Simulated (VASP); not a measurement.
# CdIn2O4 (Fd-3m) in VASP: single point with r2SCAN

Aim: the single point of CdIn2O4 with r2SCAN.

All numbers are computed with VASP 6.6.1; they aren't measurements. Logs are shortened: lines on timing, memory, paths and dates and some standing lists are left out, and cuts for length are marked.

### Step 1. The cell of the first run

The structure is cubic, space group Fd-3m (No. 227). Conventional cell: a = 9.201 Å, b = 9.201 Å, c = 9.201 Å, α = 90.00°, β = 90.00°, γ = 90.00°. Within 2.9 Å of Cd (site symmetry -43m) lie 4 O at 2.20 Å. Within 2.9 Å of In (site symmetry -3m) lie 6 O at 2.19 Å. Within 3.0 Å of O (site symmetry 3m) lie 3 In at 2.19 Å and 1 Cd at 2.20 Å and 3 O at 2.91 Å.

### Step 2. Single point, r2SCAN

Contents of POSCAR:

```
CdIn2O4
1.0
    0.0000000000      4.6004222905      4.6004222905
    4.6004222905      0.0000000000      4.6004222905
    4.6004222905      4.6004222905      0.0000000000
Cd In O
2 4 8
Direct
    0.7500000000      0.7500000000      0.7500000000
    0.5000000000      0.5000000000      0.5000000000
    0.6250000000      0.1250000000      0.1250000000
    0.1250000000      0.1250000000      0.1250000000
    0.1250000000      0.6250000000      0.1250000000
    0.1250000000      0.1250000000      0.6250000000
    0.3618800089      0.3618800089      0.3618800089
    0.3356400267      0.8881199911      0.8881199911
    0.8881199911      0.8881199911      0.3356400267
    0.8881199911      0.3356400267      0.8881199911
    0.3618800089      0.3618800089      0.9143599733
    0.3618800089      0.9143599733      0.3618800089
    0.8881199911      0.8881199911      0.8881199911
    0.9143599733      0.3618800089      0.3618800089
```

Contents of INCAR.step1:

```
SYSTEM = CdIn2O4
PREC = Accurate
ENCUT = 520
ISMEAR = -1
SIGMA = 0.01
LREAL = .False.
LASPH = .True.
NELM = 60
NBANDS = 75
GGA = PE
ALGO = Normal
EDIFF = 1E-4
LWAVE = .True.
LCHARG = .False.
```

Contents of INCAR.step2:

```
SYSTEM = CdIn2O4
PREC = Accurate
ENCUT = 520
EDIFF = 1E-7
ISMEAR = -1
SIGMA = 0.01
LREAL = .False.
LASPH = .True.
NELM = 60
ALGO = Normal
ISIF = 2
LWAVE = .False.
LCHARG = .False.
METAGGA = R2SCAN
LMIXTAU = .True.
NBANDS = 75
ISTART = 1
```

Contents of KPOINTS:

```
regular mesh
0
Gamma
  5 5 5
  0 0 0
```

Potentials or basis: VASP PAW PBE potentials, release 64 (Cd, In_d, O).

Launch:

```console
$ cat potpaw_PBE.64/Cd/POTCAR potpaw_PBE.64/In_d/POTCAR potpaw_PBE.64/O/POTCAR > POTCAR
$ cp INCAR.step1 INCAR
$ mpirun -np 1 vasp_std > vasp.out
$ cp INCAR.step2 INCAR
$ mpirun -np 1 vasp_std > vasp.out
```

OUTCAR:

```text
SYSTEM = CdIn2O4
   PREC = Accurate
   ENCUT = 520
   EDIFF = 1E-7
   ISMEAR = -1
   LREAL = .False.
   LASPH = .True.
   NELM = 60
   ISIF = 2
   METAGGA = R2SCAN
   ISTART = 1

 ion  position               nearest neighbor table
   1  0.750  0.750  0.750-  13 2.20   9 2.20  10 2.20   8 2.20   3 3.81   4 3.81   5 3.81   3 3.81
                             6 3.81   5 3.81   6 3.81   4 3.81   6 3.81   4 3.81   3 3.81   5 3.81
   2  0.500  0.500  0.500-   7 2.20  11 2.20  12 2.20  14 2.20   3 3.81   4 3.81   5 3.81   5 3.81
                             6 3.81   3 3.81   6 3.81   6 3.81   4 3.81   4 3.81   3 3.81   5 3.81
   3  0.625  0.125  0.125-   9 2.19  10 2.19  11 2.19  12 2.19   7 2.19  13 2.19   4 3.25   6 3.25
                             5 3.25   4 3.25   5 3.25   6 3.25   1 3.81   2 3.81   1 3.81   2 3.81
   4  0.125  0.125  0.125-   8 2.19   9 2.19  10 2.19  11 2.19  12 2.19  14 2.19   3 3.25   5 3.25
                             6 3.25   6 3.25   5 3.25   3 3.25   2 3.81   1 3.81   2 3.81   1 3.81
   5  0.125  0.625  0.125-   8 2.19   9 2.19  11 2.19  14 2.19  13 2.19   7 2.19   4 3.25   6 3.25
                             3 3.25   4 3.25   6 3.25   3 3.25   2 3.81   1 3.81   2 3.81   1 3.81
   6  0.125  0.125  0.625-   8 2.19  10 2.19  12 2.19  14 2.19  13 2.19   7 2.19   4 3.25   3 3.25
                             4 3.25   5 3.25   5 3.25   3 3.25   2 3.81   1 3.81   2 3.81   1 3.81
   7  0.362  0.362  0.362-   3 2.19   5 2.19   6 2.19   2 2.20
   8  0.336  0.888  0.888-   5 2.19   6 2.19   4 2.19   1 2.20
   9  0.888  0.888  0.336-   3 2.19   5 2.19   4 2.19   1 2.20
  10  0.888  0.336  0.888-   3 2.19   6 2.19   4 2.19   1 2.20
  11  0.362  0.362  0.914-   3 2.19   5 2.19   4 2.19   2 2.20
  12  0.362  0.914  0.362-   3 2.19   6 2.19   4 2.19   2 2.20
  13  0.888  0.888  0.888-   3 2.19   5 2.19   6 2.19   1 2.20
  14  0.914  0.362  0.362-   5 2.19   6 2.19   4 2.19   2 2.20

  LATTYP: Found a face centered cubic cell.
 ALAT       =     9.2008445810

  Lattice vectors:

 A1 = (   0.0000000000,   4.6004222905,   4.6004222905)
 A2 = (   4.6004222905,   0.0000000000,   4.6004222905)
 A3 = (   4.6004222905,   4.6004222905,   0.0000000000)

Analysis of symmetry for initial positions (statically):
=====================================================================
 Subroutine PRICEL returns:
 Original cell was already a primitive cell.

 Routine SETGRP: Setting up the symmetry group for a
 face centered cubic supercell.

 Subroutine GETGRP returns: Found 48 space group operations
 (whereof 24 operations were pure point group operations)
 out of a pool of 48 trial point group operations.

The static configuration has the point symmetry T_d .
 The point group associated with its full space group is O_h .

Analysis of symmetry for dynamics (positions and initial velocities):
=====================================================================
 Subroutine PRICEL returns:
 Original cell was already a primitive cell.

 Routine SETGRP: Setting up the symmetry group for a
 face centered cubic supercell.

 Subroutine GETGRP returns: Found 48 space group operations
 (whereof 24 operations were pure point group operations)
 out of a pool of 48 trial point group operations.

The dynamic configuration has the point symmetry T_d .
 The point group associated with its full space group is O_h .

 Subroutine INISYM returns: Found 48 space group operations
 (whereof 24 operations are pure point group operations),
 and found     1 'primitive' translations

----------------------------------------------------------------------------------------

                                     Primitive cell

  volume of cell :     194.7256

  direct lattice vectors                    reciprocal lattice vectors
     0.000000000  4.600422291  4.600422291    -0.108685675  0.108685675  0.108685675
     4.600422291  0.000000000  4.600422291     0.108685675 -0.108685675  0.108685675
     4.600422291  4.600422291  0.000000000     0.108685675  0.108685675 -0.108685675

  length of vectors
     6.505979596  6.505979596  6.505979596     0.188249110  0.188249110  0.188249110

  position of ions in fractional coordinates (direct lattice)
     0.750000000  0.750000000  0.750000000
     0.500000000  0.500000000  0.500000000
     0.625000000  0.125000000  0.125000000
     0.125000000  0.125000000  0.125000000
     0.125000000  0.625000000  0.125000000
     0.125000000  0.125000000  0.625000000
     0.361880009  0.361880009  0.361880009
     0.335640027  0.888119991  0.888119991
     0.888119991  0.888119991  0.335640027
     0.888119991  0.335640027  0.888119991
     0.361880009  0.361880009  0.914359973
     0.361880009  0.914359973  0.361880009
     0.888119991  0.888119991  0.888119991
     0.914359973  0.361880009  0.361880009

  ion indices of the primitive-cell ions
   primitive index   ion index
                 1           1
                 2           2
                 3           3
                 4           4
                 5           5
                 6           6
                 7           7
                 8           8
                 9           9
                10          10
                11          11
                12          12
                13          13
                14          14

----------------------------------------------------------------------------------------

 KPOINTS: regular mesh

Automatic generation of k-mesh.
 Grid dimensions read from file:
 generate k-points for:    5    5    5

 Generating k-lattice:

  Cartesian coordinates                     Fractional coordinates (reciprocal lattice)
    -0.021737135  0.021737135  0.021737135     0.200000000  0.000000000  0.000000000
     0.021737135 -0.021737135  0.021737135     0.000000000  0.200000000  0.000000000
     0.021737135  0.021737135 -0.021737135     0.000000000  0.000000000  0.200000000

  Length of vectors
     0.037649822  0.037649822  0.037649822

  Shift w.r.t. Gamma in fractional coordinates (k-lattice)
     0.000000000  0.000000000  0.000000000

 Subroutine IBZKPT returns following result:
 ===========================================

 Found     10 irreducible k-points:

 Following reciprocal coordinates:
            Coordinates               Weight
  0.000000  0.000000  0.000000      1.000000
  0.200000  0.000000  0.000000      8.000000
  0.400000  0.000000  0.000000      8.000000
  0.200000  0.200000  0.000000      6.000000
  0.400000  0.200000  0.000000     24.000000
 -0.400000  0.200000  0.000000     24.000000
 -0.200000  0.200000  0.000000     12.000000
  0.400000  0.400000  0.000000      6.000000
 -0.400000  0.400000  0.000000     12.000000
 -0.400000  0.400000  0.200000     24.000000
   k-points           NKPTS =     10   k-points in BZ     NKDIM =     10   number of bands    NBANDS=     75
   number of dos      NEDOS =    301   number of ions     NIONS =     14
   total plane-waves  NPLWV = 110592
   dimension x,y,z NGX =    48 NGY =   48 NGZ =   48
   dimension x,y,z NGXF=    96 NGYF=   96 NGZF=   96
   ions per type =               2   4   8
   NGX,Y,Z   is equivalent  to a cutoff of  12.27, 12.27, 12.27 a.u.
   NGXF,Y,Z  is equivalent  to a cutoff of  24.53, 24.53, 24.53 a.u.
 SYSTEM =  CdIn2O4
   PREC   = accura    normal or accurate (medium, high low for compatibility)
   ISTART =      1    job   : 0-new  1-cont  2-samecut
   ICHARG =      0    charge: 1-file 2-atom 10-const
   ISPIN  =      1    spin polarized calculation?
   LNONCOLLINEAR =      F non collinear calculations
   LSORBIT =      F    spin-orbit coupling
   LASPH  =      T    aspherical Exc in radial PAW
   ENCUT  =  520.0 eV  38.22 Ry    6.18 a.u.  12.10 12.10 12.10*2*pi/ulx,y,z
   NELM   =     60;   NELMIN=  2; NELMDL=  0     # of ELM steps
   EDIFF  = 0.1E-06   stopping-criterion for ELM
   LREAL  =      F    real-space projection
   EDIFFG = 0.1E-05   stopping-criterion for IOM
   NSW    =      0    number of steps for IOM
   IBRION =     -1    ionic relax: 0-MD 1-quasi-New 2-CG
   NFREE  =      0    steps in history (QN), initial steepest desc. (CG)
   ISIF   =      2    stress and relaxation
   ISYM   =      2    0-nonsym 1-usesym 2-fastsym
   POTIM  = 0.5000    time-step for ionic-motion
   TEBEG  =    0.0;   TEEND  =   0.0 temperature during run
   PSTRESS=    0.0 pullay stress
   NELECT =     124.0000    total number of electrons
   NUPDOWN=      -1.0000    fix difference up-down
   EMIN   =  10.00;   EMAX   =-10.00  energy-range for DOS
   EFERMI =   0.00;   METHOD = LEGACY
   ISMEAR =    -1;   SIGMA  =   0.01  broadening in eV -4-tet -1-fermi 0-gaus
   EFERMI_NEDOS =   21; number of points for ismear=-14 and -15
   IALGO  =     38    algorithm
   IMIX   =      4    mixing-type and parameters
     AMIX     =   0.40;   BMIX     =  1.00
     AMIX_MAG =   1.60;   BMIX_MAG =  1.00
  volume/ion in A,a.u.               =      13.91        93.86
  Fermi-wavevector in a.u.,A,eV,Ry     =   1.408449  2.661582 26.990254  1.983728
  Thomas-Fermi vector in A             =   2.530605
   LORBIT       =      0    0 simple, 1 ext, 2 COOP (PROOUT), +10 PAW based schemes
   METAGGA = R2SCAN    functional components
   LHFCALC =     F    Hartree Fock is set to
   AEXX    =    0.0000 exact exchange contribution
   IVDW    =     0    specifies the selected vdW correction
   LEPSILON=     F    determine dielectric tensor
   LRPA    =     F    only Hartree local field effects (RPA)
 non-spin polarized calculation
  energy-cutoff  :      520.00
  volume of cell :      194.73
 maximum number of plane-waves:      5266
   NGX = 25   NGY = 25   NGZ = 25

 number of electron     124.0000025 magnetization

 Free energy of the ion-electron system (eV)
  ---------------------------------------------------
  ext. energy  EPLUGINS =         0.00000000
  ---------------------------------------------------
  free energy    TOTEN  =      -202.01882016 eV

  energy without entropy =     -202.01882016  energy(sigma->0) =     -202.01882016

 E-fermi :   3.3803     XC(G=0): -11.4196

 val. band max:        3.1433323562   @ k =  -0.4000   0.2000   0.0000
 cond. band min:       4.7120338174   @ k =   0.0000   0.0000   0.0000
 fundamental gap:      1.5687014612
 Fermi energy:         3.3802967186

 k-point     1 :       0.0000    0.0000    0.0000
  band No.  band energies     occupation
      1     -15.1724      2.00000
      2     -14.5840      2.00000
      3     -14.5840      2.00000
      4     -14.5840      2.00000
      5     -14.3316      2.00000
      6     -14.0981      2.00000
[... 66 lines left out ...]
     73      12.4070      0.00000
     74      12.4070      0.00000

 k-point     2 :       0.2000    0.0000    0.0000
  band No.  band energies     occupation
      1     -15.1118      2.00000
      2     -14.5862      2.00000
      3     -14.5501      2.00000
      4     -14.5501      2.00000
      5     -14.3777      2.00000
      6     -14.1419      2.00000
[... 608 lines left out ...]
 k-point    10 :      -0.4000    0.4000    0.2000
  band No.  band energies     occupation
      1     -14.8544      2.00000
      2     -14.6684      2.00000
      3     -14.4737      2.00000
      4     -14.4441      2.00000
      5     -14.3903      2.00000
      6     -14.3107      2.00000
[... 66 lines left out ...]
     73      12.9260      0.00000
     74      13.7282      0.00000
 [bands above 74 left out]

------------------------ aborting loop because EDIFF is reached ----------------------------------------

  FORCE on cell =-STRESS in cart. coord.  units (eV):
  Direction    XX          YY          ZZ          XY          YZ          ZX
  --------------------------------------------------------------------------------------
  -------------------------------------------------------------------------------------
  Total        1.4185086      1.4185086      1.4185086      0.0000000      0.0000000      0.0000000
  in kB       11.6713059     11.6713059     11.6713059      0.0000000      0.0000000      0.0000000
  external PRESSURE =      11.6713059 kB  Pullay stress =       0.0000000 kB

 VOLUME and BASIS-vectors are now :
 -----------------------------------------------------------------------------
  energy-cutoff  :      520.00
  volume of cell :      194.73
      direct lattice vectors                 reciprocal lattice vectors
     0.000000000  4.600422291  4.600422291    -0.108685675  0.108685675  0.108685675
     4.600422291  0.000000000  4.600422291     0.108685675 -0.108685675  0.108685675
     4.600422291  4.600422291  0.000000000     0.108685675  0.108685675 -0.108685675

 POSITION                                       TOTAL-FORCE (eV/Angst)
 -----------------------------------------------------------------------------------
      6.90063      6.90063      6.90063        -0.000000     -0.000000     -0.000000
      4.60042      4.60042      4.60042        -0.000000     -0.000000     -0.000000
      1.15011      3.45032      3.45032        -0.000000     -0.000000     -0.000000
      1.15011      1.15011      1.15011        -0.000000     -0.000000     -0.000000
      3.45032      1.15011      3.45032        -0.000000     -0.000000     -0.000000
      3.45032      3.45032      1.15011        -0.000000     -0.000000     -0.000000
      3.32960      3.32960      3.32960        -0.004883     -0.004883     -0.004883
      8.17145      5.62981      5.62981         0.004883     -0.004883     -0.004883
      5.62981      5.62981      8.17145        -0.004883     -0.004883      0.004883
      5.62981      8.17145      5.62981        -0.004883      0.004883     -0.004883
      5.87124      5.87124      3.32960         0.004883      0.004883     -0.004883
      5.87124      3.32960      5.87124         0.004883     -0.004883      0.004883
      8.17145      8.17145      8.17145         0.004883      0.004883      0.004883
      3.32960      5.87124      5.87124        -0.004883      0.004883      0.004883
 -----------------------------------------------------------------------------------
    total drift:                                0.000000      0.000000      0.000000

  FREE ENERGIE OF THE ION-ELECTRON SYSTEM (eV)
  ---------------------------------------------------
  free  energy   TOTEN  =      -202.0188201635 eV

  energy  without entropy=     -202.0188201635  energy(sigma->0) =     -202.01882016
```

Wall time 24 min (1 thread of AMD EPYC 7R43 (Zen 3), shared host); peak memory 0.38 GiB.

Results:

| Item | Value |
| --- | --- |
| Free energy | -202.0188 eV |
| Pressure | 1.2 GPa |
| Largest force | 0.008 eV/Å |
| Band gap on the k mesh | 1.57 eV (least direct gap 1.64 eV) |

Forces in eV/Å, atoms in the order of the input:
```
Cd   0.000  0.000  0.000
Cd   0.000  0.000  0.000
In   0.000  0.000  0.000
In   0.000  0.000  0.000
In   0.000  0.000  0.000
In   0.000  0.000  0.000
O   -0.005 -0.005 -0.005
O    0.005 -0.005 -0.005
O   -0.005 -0.005  0.005
O   -0.005  0.005 -0.005
O    0.005  0.005 -0.005
O    0.005 -0.005  0.005
O    0.005  0.005  0.005
O   -0.005  0.005  0.005
```

Caveat: the PAW data sets were made with another functional, which shifts forces and pressure a little; spin-orbit coupling is left out, which moves the levels of the heavy elements; an odd mesh through Γ misses points on the zone boundary, where band edges can lie.
